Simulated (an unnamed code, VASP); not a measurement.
# Co: VASP beside the unnamed code, part 2 of 2

Wanted: the spread between two codes on one cell, functional and k mesh.  The cell is a member of a volume series, scaled by 0.98 from a relaxed one, so a pressure remains.

VASP 6.6.1 and the unnamed code.

So far: The structure; the unnamed code: zone-centre phonons, LDA; VASP: zone-centre phonons, LDA.

## Step 3: VASP: zone-centre phonons, LDA (continued)

Level of this step: LDA, spin-polarised from a ferromagnetic start; plane waves and PAW (Co) (VASP).

Numbers of over 12 decimals in the logs are rounded to 6 here.

OUTCAR, selected parts (step 3):

```text
ion  position               nearest neighbor table
   1  0.333  0.667  0.250-   2 2.39   2 2.39   2 2.39   2 2.39   2 2.39   2 2.39
   2  0.667  0.333  0.750-   1 2.39   1 2.39   1 2.39   1 2.39   1 2.39   1 2.39

  LATTYP: Found a hexagonal cell.
 ALAT       =     2.4116362695
 C/A-ratio  =     1.6100552012

 Subroutine GETGRP returns: Found 24 space group operations
 (whereof 12 operations were pure point group operations)

The static configuration has the point symmetry D_3d.
 The point group associated with its full space group is D_6h.

 Found    488 irreducible k-points:

   k-points           NKPTS =    488   k-points in BZ     NKDIM =    488   number of bands    NBANDS=     19

   dimension x,y,z NGX =    18 NGY =   18 NGZ =   28
   dimension x,y,z NGXF=    36 NGYF=   36 NGZF=   56

   ENCUT  =  500.0 eV  36.75 Ry    6.06 a.u.   4.40  4.40  7.08*2*pi/ulx,y,z

   NELECT =      18.0000    total number of electrons

 k-points in reciprocal lattice and weights: Automatic mesh
   0.00000000  0.00000000  0.00000000       0.000
   0.04166667  0.00000000  0.00000000       0.001
   0.08333333 -0.00000000  0.00000000       0.001
   0.12500000  0.00000000  0.00000000       0.001
   0.16666667  0.00000000  0.00000000       0.001
   0.20833333  0.00000000  0.00000000       0.001
   0.25000000  0.00000000  0.00000000       0.001
   0.29166667  0.00000000  0.00000000       0.001
   0.33333333  0.00000000  0.00000000       0.001
[...]
0.33333333  0.29166667  0.50000000       0.001
   0.33333333  0.33333333  0.50000000       0.000

 average (electrostatic) potential at core
       1 -76.7476       2 -76.7476

  Total        0.6709498      0.6709498      0.6922052     -0.0000000      0.0000000      0.0000000
  in kB       54.9659596     54.9659596     56.7072528     -0.0000000      0.0000000      0.0000000
  external PRESSURE =      55.5463907 kB  Pullay stress =       0.0000000 kB

  energy-cutoff  :      500.00
  volume of cell :       19.56
      direct lattice vectors                 reciprocal lattice vectors
     2.411636270  0.000000000  0.000000000     0.414656228  0.239401885  0.000000000
    -1.205818135  2.088538274  0.000000000     0.000000000  0.478803770  0.000000000
     0.000000000  0.000000000  3.882867519     0.000000000  0.000000000  0.257541622

 POSITION                                       TOTAL-FORCE (eV/Angst)
 -----------------------------------------------------------------------------------
     -0.00000      1.39236      0.97072        -0.000000      0.000000      0.000000
      1.20582      0.69618      2.91215         0.000000     -0.000000      0.000000
 -----------------------------------------------------------------------------------
    total drift:                                0.000000     -0.000000     -0.000000

 Eigenvectors and eigenvalues of the dynamical matrix
 ----------------------------------------------------

   1 f  =    9.367649 THz    58.858677 2PiTHz  312.471148 cm-1    38.741467 meV
             X         Y         Z           dx          dy          dz
     -0.000000  1.392359  0.970717     0.000000    0.000000    0.707107
      1.205818  0.696179  2.912151     0.000000    0.000000   -0.707107

   2 f  =    5.306542 THz    33.341987 2PiTHz  177.007189 cm-1    21.946085 meV
             X         Y         Z           dx          dy          dz
     -0.000000  1.392359  0.970717    -0.077136    0.702887    0.000000
      1.205818  0.696179  2.912151     0.077136   -0.702887    0.000000

   3 f  =    5.306542 THz    33.341987 2PiTHz  177.007189 cm-1    21.946085 meV
             X         Y         Z           dx          dy          dz
     -0.000000  1.392359  0.970717    -0.702887   -0.077136    0.000000
      1.205818  0.696179  2.912151     0.702887    0.077136    0.000000

   4 f  =    0.000000 THz     0.000000 2PiTHz    0.000002 cm-1     0.000000 meV
             X         Y         Z           dx          dy          dz
     -0.000000  1.392359  0.970717     0.632817    0.315504    0.000000
      1.205818  0.696179  2.912151     0.632817    0.315504    0.000000

   5 f  =    0.000000 THz     0.000000 2PiTHz    0.000000 cm-1     0.000000 meV
             X         Y         Z           dx          dy          dz
     -0.000000  1.392359  0.970717     0.000000    0.000000    0.707107
      1.205818  0.696179  2.912151     0.000000    0.000000    0.707107

   6 f/i=    0.000000 THz     0.000000 2PiTHz    0.000001 cm-1     0.000000 meV
             X         Y         Z           dx          dy          dz
     -0.000000  1.392359  0.970717     0.315504   -0.632817    0.000000
      1.205818  0.696179  2.912151     0.315504   -0.632817    0.000000

 ELASTIC MODULI CONTR FROM IONIC RELAXATION (kBar)
 Direction    XX          YY          ZZ          XY          YZ          ZX
 --------------------------------------------------------------------------------
 XX        -262.4547    262.4547      0.0000      0.0000      0.0000     -0.0000
 YY         262.4547   -262.4547      0.0000      0.0000      0.0000      0.0000
 ZZ           0.0000      0.0000      0.0000      0.0000      0.0000      0.0000
 XY           0.0000      0.0000      0.0000   -262.4547      0.0000     -0.0000
 YZ           0.0000      0.0000      0.0000      0.0000      0.0000      0.0000
 ZX          -0.0000      0.0000      0.0000     -0.0000      0.0000     -0.0000
 --------------------------------------------------------------------------------

 magnetization (x)
# of ion       s       p       d       tot
------------------------------------------
    1       -0.014  -0.040   1.520   1.467
    2       -0.014  -0.040   1.520   1.467
--------------------------------------------------
tot         -0.027  -0.080   3.040   2.933
```

The magnetic state follows from one typed start and may not be the lowest.

## Step 4: Comparison

Known differences besides the PAW data sets themselves: the two LDA forms differ slightly; the data sets hold 34 valence electrons in the unnamed code (default PAW (the set named soft_2) files) and 18 in VASP; the cutoff is 420 eV in the unnamed code and 500 eV in VASP; the unnamed code makes its cores anew for this functional, VASP keeps those of its LDA data sets; site moments are counted in spheres of each program's own size. Total energies have different zeros and are not compared.

The two programs side by side:

```csv
quantity,unnamed code,VASP,difference
total moment (μB),2.99,2.95,+0.04
moment on Co1 (μB),1.54,1.47,+0.07
moment on Co2 (μB),1.54,1.47,+0.07
mode 4 to 5 (cm⁻¹),176.2,177.0,-0.46 %
mode 6 (cm⁻¹),313.6,312.5,+0.35 %
```

## Step 5: Outcome

```json
{
 "difference in mode 4 to 5 (zone-centre phonons, LDA, volume scaled by 0.98)": "-0.46 %"
}
```

In words: The difference in mode 4 to 5 is -0.46 % (zone-centre phonons, LDA), within the 3 % picked in this series as the mark of a large difference. 1 further run on this material is not shown. How closely two codes agree says nothing of how well the functional describes the real material.

[Lines on the potential files, build, host, timing and source positions are cut from VASP's logs without a mark.]

[Logs are printed without paths, hosts, clocks, repeated set-up lines and the standing remarks that a program may print on its own settings, such as how far it seeks lower states.]

[Hosts, paths, dates, database ids (printed as entryN), source tags and the programs' standing remarks are cut or masked in the printed files.]
